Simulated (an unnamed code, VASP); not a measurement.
# Be12V in two plane-wave programs, part 2 of 2

Aim: how closely do two programs agree when they are given the same cell, functional and k mesh? The cell is taken from a series of runs on this material, whose earlier steps may have relaxed, scaled, displaced or heated it; both programs get it as it stands.

VASP 6.6.1 and the unnamed code.

So far: The structure; the unnamed code: relaxation of cell and atoms, BLYP.

## (3) VASP: relaxation of cell and atoms, BLYP

Level of this step: BLYP, spin-polarised from a ferromagnetic start (one magnetic atom a cell); plane waves and PAW (Be, V_sv) (VASP).

The same cell, functional (in two slightly different forms), mesh and smearing now go to VASP, with its own data sets.

Lines of VASP's logs that name or quote its potential files are left out.

INCAR reads:

```
SYSTEM = Be12V
PREC = Accurate
ENCUT = 600
EDIFF = 1E-07
NELM = 200
ISMEAR = 0
SIGMA = 0.1
LREAL = .FALSE.
ALGO = Normal
GGA = B5
ALDAX = 1
AGGAX = 1
AGGAC = 1
ALDAC = 0
NBANDS = 39
ISPIN = 2
MAGMOM = 0 -0 -0 -0 0 -0 0 -0 0 -0 -0 -0 0.37
LASPH = .TRUE.
LMAXMIX = 4
LORBIT = 11
LWAVE = .FALSE.
LCHARG = .FALSE.
ISIF = 3
IBRION = 2
NSW = 80
EDIFFG = -0.005
GGA_COMPAT = .FALSE.
NELMIN = 4
KPAR = 4
```

POSCAR reads:

```
Be12V
1.0
   -3.6101930000      3.6101930000      2.0726300000
    3.6101930000     -3.6101930000      2.0726300000
    3.6101930000      3.6101930000     -2.0726300000
Be V
12 1
Direct
    0.2878001259      0.5000000000      0.7878001259
    0.0000000000      0.6515139910      0.6515139910
    0.3484860090      0.0000000000      0.3484860090
    0.6515139910      0.0000000000      0.6515139910
    0.5000000000      0.2878001259      0.7878001259
    0.0000000000      0.5000000000      0.0000000000
    0.7121998741      0.5000000000      0.2121998741
    0.0000000000      0.3484860090      0.3484860090
    0.5000000000      0.7121998741      0.2121998741
    0.5000000000      0.5000000000      0.5000000000
    0.0000000000      0.0000000000      0.5000000000
    0.5000000000      0.0000000000      0.0000000000
    0.0000000000      0.0000000000      0.0000000000
```

KPOINTS reads:

```
Automatic mesh
0
Gamma
8 8 8
0 0 0
```

PAW data sets: Be and V_sv (PBE family, release 64).

Run with:

```bash
mpirun -np 4 vasp_std
```

Numbers of over 12 decimals in the logs are rounded to 6 here.

Log:

```text
[banner, memory and clock lines left out]
running    4 mpi-ranks, on    1 nodes
 distrk:  each k-point on    1 cores,    4 groups
 distr:  one band on    1 cores,    1 groups

 POSCAR found type information on POSCAR BeV
 POSCAR found :  2 types and      13 ions
|                                                                             |
|               ----> ADVICE to this user running VASP <----                  |
|                                                                             |
|     You enforced a specific xc type in the INCAR file but a different       |
|     [... a line on the potential file left out ...]
|     I HOPE YOU KNOW WHAT YOU ARE DOING!                                     |
|                                                                             |

 LDA part: xc-table for (Slater(with rela. corr.)+VWN5), standard interpolation
 POSCAR, INCAR and KPOINTS ok, starting setup
 FFT: planning ... GRIDC
 FFT: planning ... GRID_SOFT
 FFT: planning ... GRID
 WAVECAR not read
 entering main loop
       N       E                     dE             d eps       ncg     rms          rms(c)
DAV:   1     0.194555532016E+03    0.19456E+03   -0.16404E+04  9236   0.956E+02
DAV:   2    -0.461942278634E+02   -0.24075E+03   -0.22936E+03  9876   0.262E+02
DAV:   3    -0.563168422496E+02   -0.10123E+02   -0.98788E+01 12480   0.511E+01
DAV:   4    -0.564401630406E+02   -0.12332E+00   -0.12293E+00 11467   0.504E+00
DAV:   5    -0.564410898113E+02   -0.92677E-03   -0.92663E-03 11545   0.516E-01    0.215E+01
DAV:   6    -0.685999644741E+02   -0.12159E+02   -0.67359E+01  9960   0.432E+01    0.473E+01
DAV:   7    -0.478198791448E+02    0.20780E+02   -0.62014E+01  9988   0.736E+01    0.102E+01
DAV:   8    -0.466054931629E+02    0.12144E+01   -0.65030E+00 10511   0.106E+01    0.288E+00
DAV:   9    -0.465620643914E+02    0.43429E-01   -0.46342E-01 10945   0.330E+00    0.187E+00
DAV:  10    -0.465315254936E+02    0.30539E-01   -0.11795E-01 11283   0.214E+00    0.750E-01
DAV:  11    -0.465289803541E+02    0.25451E-02   -0.14128E-02 10530   0.650E-01    0.452E-01
DAV:  12    -0.465288715717E+02    0.10878E-03   -0.10789E-02 11089   0.467E-01    0.319E-01
DAV:  13    -0.465285241186E+02    0.34745E-03   -0.30074E-03 10742   0.249E-01    0.110E-01
DAV:  14    -0.465286583398E+02   -0.13422E-03   -0.31313E-04 10899   0.570E-02    0.114E-01
DAV:  15    -0.465284642623E+02    0.19408E-03   -0.28083E-04 10635   0.521E-02    0.909E-02
DAV:  16    -0.465282294940E+02    0.23477E-03   -0.11103E-03 10609   0.106E-01    0.498E-02
DAV:  17    -0.465282064746E+02    0.23019E-04   -0.25568E-04 11170   0.489E-02    0.132E-02
DAV:  18    -0.465282100406E+02   -0.35660E-05   -0.11278E-05 10767   0.177E-02    0.871E-03
DAV:  19    -0.465282103032E+02   -0.26258E-06   -0.22343E-06 10969   0.817E-03    0.287E-03
DAV:  20    -0.465282102080E+02    0.95168E-07   -0.96584E-07 10677   0.319E-03
   1 F= -.46528210E+02 E0= -.46518774E+02  d E =-.465282E+02  mag=    -0.0002
[...]
2 F= -.46530188E+02 E0= -.46520730E+02  d E =-.197765E-02  mag=    -0.0000
[...]
3 F= -.46530244E+02 E0= -.46520782E+02  d E =-.203419E-02  mag=    -0.0002
[...]
4 F= -.46530495E+02 E0= -.46521055E+02  d E =-.250365E-03  mag=     0.0000
 trial-energy change:   -0.000250  1 .order   -0.000250   -0.000323   -0.000178
 step:   2.3035(harm=  2.3035)  dis= 0.00437  next Energy=   -46.530603 (dE=-0.358E-03)
 bond charge predicted
       N       E                     dE             d eps       ncg     rms          rms(c)
DAV:   1    -0.465309867098E+02   -0.49196E-03   -0.80308E-03  9400   0.407E-01    0.189E-01
DAV:   2    -0.465340966562E+02   -0.31099E-02   -0.24295E-02 10884   0.629E-01    0.577E-01
DAV:   3    -0.465306023428E+02    0.34943E-02   -0.14399E-02 10595   0.494E-01    0.179E-02
DAV:   4    -0.465306027554E+02   -0.41253E-06   -0.68088E-05 10704   0.345E-02    0.693E-03
DAV:   5    -0.465306025072E+02    0.24818E-06   -0.17168E-06 11375   0.762E-03    0.361E-03
DAV:   6    -0.465306025575E+02   -0.50291E-07   -0.27502E-07 10688   0.267E-03
   5 F= -.46530603E+02 E0= -.46521192E+02  d E =-.358160E-03  mag=     0.0002
 curvature:  -1.25 expect dE=-0.312E-05 dE for cont linesearch -0.672E-08
 trial: gam= 0.02338 g(F)=  0.144E-06 g(S)=  0.234E-05 ort =-0.135E-05 (trialstep = 0.129E+01)
 search vector abs. value=  0.261E-05
 reached required accuracy - stopping structural energy minimisation
```

OUTCAR, selected parts (step 3):

```text
ion  position               nearest neighbor table
   1  0.288  0.500  0.788-   6 2.10  10 2.10  12 2.10  11 2.10   9 2.17   5 2.17   4 2.29   4 2.29
                             8 2.35   2 2.35  13 2.58  13 2.58
   2  0.000  0.652  0.652-   8 2.19   6 2.20  11 2.20  12 2.20  10 2.20   5 2.29   5 2.29   7 2.35
                             1 2.35  13 2.52
   3  0.348  0.000  0.348-   4 2.19  10 2.20  11 2.20  12 2.20   6 2.20   7 2.29   7 2.29   9 2.35
                             5 2.35  13 2.52
   4  0.652  0.000  0.652-   3 2.19   6 2.20  11 2.20  12 2.20  10 2.20   1 2.29   1 2.29   5 2.35
                             9 2.35  13 2.52
   5  0.500  0.288  0.788-   6 2.10  10 2.10  12 2.10  11 2.10   7 2.17   1 2.17   2 2.29   2 2.29
                             3 2.35   4 2.35  13 2.58  13 2.58
   6  0.000  0.500  0.000-  12 2.07  12 2.07   9 2.10   1 2.10   5 2.10   7 2.10   2 2.20   4 2.20
                             8 2.20   3 2.20
   7  0.712  0.500  0.212-   6 2.10  10 2.10  11 2.10  12 2.10   9 2.17   5 2.17   3 2.29   3 2.29
                             8 2.35   2 2.35  13 2.58  13 2.58
   8  0.000  0.348  0.348-   2 2.19   6 2.20  10 2.20  11 2.20  12 2.20   9 2.29   9 2.29   7 2.35
                             1 2.35  13 2.52
   9  0.500  0.712  0.212-  10 2.10  11 2.10  12 2.10   6 2.10   1 2.17   7 2.17   8 2.29   8 2.29
                             3 2.35   4 2.35  13 2.58  13 2.58
  10  0.500  0.500  0.500-  11 2.07  11 2.07   7 2.10   9 2.10   1 2.10   5 2.10   4 2.20   3 2.20
                             8 2.20   2 2.20
  11  0.000  0.000  0.500-  10 2.07  10 2.07   1 2.10   7 2.10   9 2.10   5 2.10   3 2.20   4 2.20
                             2 2.20   8 2.20
  12  0.500  0.000  0.000-   6 2.07   6 2.07   7 2.10   9 2.10   1 2.10   5 2.10   4 2.20   3 2.20
                             2 2.20   8 2.20
  13  0.000  0.000  0.000-   2 2.52   3 2.52   4 2.52   8 2.52   9 2.58   1 2.58   5 2.58   7 2.58
                             7 2.58   9 2.58   1 2.58   5 2.58

  LATTYP: Found a body centered tetragonal cell.
 ALAT       =     7.2203860000
 C/A-ratio  =     0.5741050409

 Subroutine GETGRP returns: Found 16 space group operations
 (whereof 16 operations were pure point group operations)

The static configuration has the point symmetry D_4h.

 Found     59 irreducible k-points:

   k-points           NKPTS =     59   k-points in BZ     NKDIM =     59   number of bands    NBANDS=     39

   dimension x,y,z NGX =    48 NGY =   48 NGZ =   48
   dimension x,y,z NGXF=    96 NGYF=   96 NGZF=   96

   ENCUT  =  600.0 eV  44.10 Ry    6.64 a.u.  11.01 11.01 11.01*2*pi/ulx,y,z

   NELECT =      37.0000    total number of electrons

 k-points in reciprocal lattice and weights: Automatic mesh
   0.00000000  0.00000000  0.00000000       0.002
   0.12500000  0.00000000  0.00000000       0.016
   0.25000000  0.00000000  0.00000000       0.016
   0.37500000  0.00000000  0.00000000       0.016
   0.50000000  0.00000000  0.00000000       0.008
   0.12500000  0.12500000  0.00000000       0.016
   0.25000000  0.12500000  0.00000000       0.031
   0.37500000  0.12500000  0.00000000       0.031
   0.50000000  0.12500000  0.00000000       0.031
[...]
-0.37500000 -0.37500000  0.37500000       0.004
   0.50000000  0.50000000  0.50000000       0.002

 average (electrostatic) potential at core
       1 -32.2469       2 -32.6597       3 -32.6597       4 -32.6597       5 -32.2469
       6 -32.1099       7 -32.2469       8 -32.6597       9 -32.2469      10 -32.1099
      11 -32.1099      12 -32.1099      13 -73.2204

 E-fermi :   7.2096

 spin component 1
 k-point     1 :       0.0000    0.0000    0.0000
  band No.  band energies     occupation
    ...
     15       4.9548      1.00000
     16       4.9548      1.00000
     17       5.2021      1.00000
     18       5.2948      1.00000
     19       5.7953      1.00000
     20       7.2317      0.37772
     21       8.1156      0.00000
     22       9.2259      0.00000
     23       9.2259      0.00000
     24      10.0882      0.00000
    ...

 k-point     2 :       0.1250    0.0000    0.0000
  band No.  band energies     occupation
    ...
     15       4.7193      1.00000
     16       5.4917      1.00000
     17       5.7942      1.00000
     18       5.8201      1.00000
     19       6.2170      1.00000
     20       8.0448      0.00000
     21       8.0506      0.00000
     22       9.3234      0.00000
     23       9.3459      0.00000
     24      10.1336      0.00000
    ...

 k-point     3 :       0.2500    0.0000    0.0000
  band No.  band energies     occupation
    ...
     15       4.6418      1.00000
     16       5.6871      1.00000
     17       6.3965      1.00000
     18       6.7155      1.00000
     19       6.9614      0.99978
     20       7.8508      0.00000
     21       8.9238      0.00000
     22       9.4280      0.00000
     23       9.4841      0.00000
     24      10.1959      0.00000
    ...

 k-point     4 :       0.3750    0.0000    0.0000
  band No.  band energies     occupation
    ...
     14       4.4645      1.00000
     15       5.0180      1.00000
     16       5.7122      1.00000
     17       5.8717      1.00000
     18       7.1677      0.72331
     19       7.6174      0.00000
     20       7.7046      0.00000
     21       7.8920      0.00000
     22       9.4532      0.00000
     23       9.7064      0.00000
    ...

 k-point     5 :       0.5000    0.0000    0.0000
  band No.  band energies     occupation
    ...
     14       4.7636      1.00000
     15       5.2574      1.00000
     16       5.3060      1.00000
     17       5.3738      1.00000
     18       7.1753      0.68641
     19       7.2783      0.16588
     20       7.8269      0.00000
     21       7.8495      0.00000
     22       9.3436      0.00000
     23       9.7072      0.00000
    ...

 k-point     6 :       0.1250    0.1250    0.0000
  band No.  band energies     occupation
    ...
     15       4.3085      1.00000
     16       5.6842      1.00000
     17       6.5824      1.00000
     18       6.7240      1.00000
     19       6.7696      1.00000
     20       7.7844      0.00000
     21       9.0536      0.00000
     22       9.4628      0.00000
     23       9.6866      0.00000
     24      10.0815      0.00000
    ...

  Total        0.0156622      0.0156622     -0.0118505      0.0000000      0.0000000      0.0000000
  in kB        0.2309684      0.2309684     -0.1747583      0.0000000      0.0000000      0.0000000
  external PRESSURE =       0.0957262 kB  Pullay stress =       0.0000000 kB

  energy-cutoff  :      600.00
  volume of cell :      108.64
      direct lattice vectors                 reciprocal lattice vectors
    -3.615972966  3.615972966  2.077300502     0.000000000  0.138275370  0.240697000
     3.615972966 -3.615972966  2.077300502     0.138275370  0.000000000  0.240697000
     3.615972966  3.615972966 -2.077300502     0.138275370  0.138275370  0.000000000

 POSITION                                       TOTAL-FORCE (eV/Angst)
 -----------------------------------------------------------------------------------
      3.61597      2.07323     -0.00000        -0.000000     -0.000691      0.000000
      4.71310      0.00000      0.00000        -0.000517     -0.000000     -0.000000
      0.00000      2.51884      0.00000         0.000000      0.000517      0.000000
      0.00000      4.71310      0.00000         0.000000     -0.000517     -0.000000
      2.07323      3.61597     -0.00000        -0.000691     -0.000000      0.000000
      1.80799     -1.80799      1.03865         0.000000     -0.000000     -0.000000
     -0.00000      1.54274      2.07730         0.000000      0.000691     -0.000000
      2.51884      0.00000      0.00000         0.000517     -0.000000      0.000000
      1.54274     -0.00000      2.07730         0.000691      0.000000     -0.000000
      1.80799      1.80799      1.03865         0.000000     -0.000000     -0.000000
      1.80799      1.80799     -1.03865        -0.000000     -0.000000      0.000000
     -1.80799      1.80799      1.03865         0.000000     -0.000000     -0.000000
      0.00000     -0.00000      0.00000        -0.000000     -0.000000     -0.000000
 -----------------------------------------------------------------------------------
    total drift:                               -0.000000      0.000000     -0.000000

  FREE ENERGIE OF THE ION-ELECTRON SYSTEM (eV)
  ---------------------------------------------------
  free  energy   TOTEN  =       -46.5306025575 eV

  energy  without entropy=      -46.5117815260  energy(sigma->0) =      -46.52119204

 reached required accuracy - stopping structural energy minimisation

 total charge
# of ion       s       p       d       tot
------------------------------------------
    1        0.431   0.786   0.000   1.217
    2        0.402   0.703   0.000   1.105
    3        0.402   0.703   0.000   1.105
    4        0.402   0.703   0.000   1.105
    5        0.431   0.786   0.000   1.217
    6        0.444   0.849   0.000   1.293
    7        0.431   0.786   0.000   1.217
    8        0.402   0.703   0.000   1.105
    9        0.431   0.786   0.000   1.217
   10        0.444   0.849   0.000   1.293
   11        0.444   0.849   0.000   1.293
   12        0.444   0.849   0.000   1.293
   13        2.213   6.187   3.087  11.487
--------------------------------------------------
tot          7.320  15.540   3.087  25.947

 magnetization (x)
# of ion       s       p       d       tot
------------------------------------------
    1       -0.000   0.000   0.000   0.000
    2        0.000  -0.000   0.000  -0.000
    3        0.000  -0.000   0.000  -0.000
    4        0.000  -0.000   0.000  -0.000
    5       -0.000   0.000   0.000   0.000
    6       -0.000   0.000   0.000   0.000
    7       -0.000   0.000   0.000   0.000
    8        0.000  -0.000   0.000  -0.000
    9       -0.000   0.000   0.000   0.000
   10       -0.000   0.000   0.000   0.000
   11       -0.000   0.000   0.000   0.000
   12       -0.000   0.000   0.000   0.000
   13        0.000   0.000   0.000   0.000
--------------------------------------------------
tot          0.000   0.000   0.000   0.000

[... 6 further parts left out ...]
```

The moments of VASP's start collapse, so its state is non-magnetic. The run keeps the 16 symmetry operations of its start, so it cannot find a distortion of lower symmetry.

## (4) Differences

Known differences besides the potentials themselves: VASP starts from the moments at which the unnamed code ended; the cutoff is 420 eV in the unnamed code and 600 eV in VASP; the unnamed code makes its cores anew for this functional, VASP keeps those of its PBE data sets; VASP's log shows a relativistic correction to its local exchange, the unnamed code's none; the unnamed code adds a Pulay correction to the stress that steers its cell, VASP none. Total energies have different zeros and are not compared.

Compared:

```csv
quantity,unnamed code,VASP,difference
volume (Å³),108.63,108.64,-0.01 %
"edge a after relaxation, in the typed setting (Å)",5.519,5.520,-0.02 %
total moment (μB),0.43,0.00,+0.43
```

The two runs ended with unlike total or site moments, perhaps in different magnetic states; the other differences may follow from that, so they don't measure the programs' precision.

## (5) Summary of results

| Item | Value |
| --- | --- |
| difference in total moment (relaxation of cell and atoms, BLYP) | 0.43 μB |

The difference in total moment is 0.43 μB (relaxation of cell and atoms, BLYP). The relaxation of cell and atoms, BLYP pair compares unlike magnetic states, so its differences don't measure the programs. The runs of the relaxation of cell and atoms, BLYP pair ended with unlike moments, so it says little about numerical agreement. What causes the difference of the relaxation of cell and atoms, BLYP pair stays open here. 4 further pairs of this series are not shown here. How closely two codes agree says nothing of how well the functional describes the real material.

[Lines on the potential files, build, host, timing and source positions are cut from VASP's logs without a mark.]

[Logs are printed without paths, hosts, clocks, repeated set-up lines and the standing remarks that a program may print on its own settings, such as how far it seeks lower states.]

[Hosts, paths, dates, database ids (printed as entryN), source tags and the programs' standing remarks are cut or masked in the printed files.]

[VASP runs that did not converge can be left out without a line of their own.]
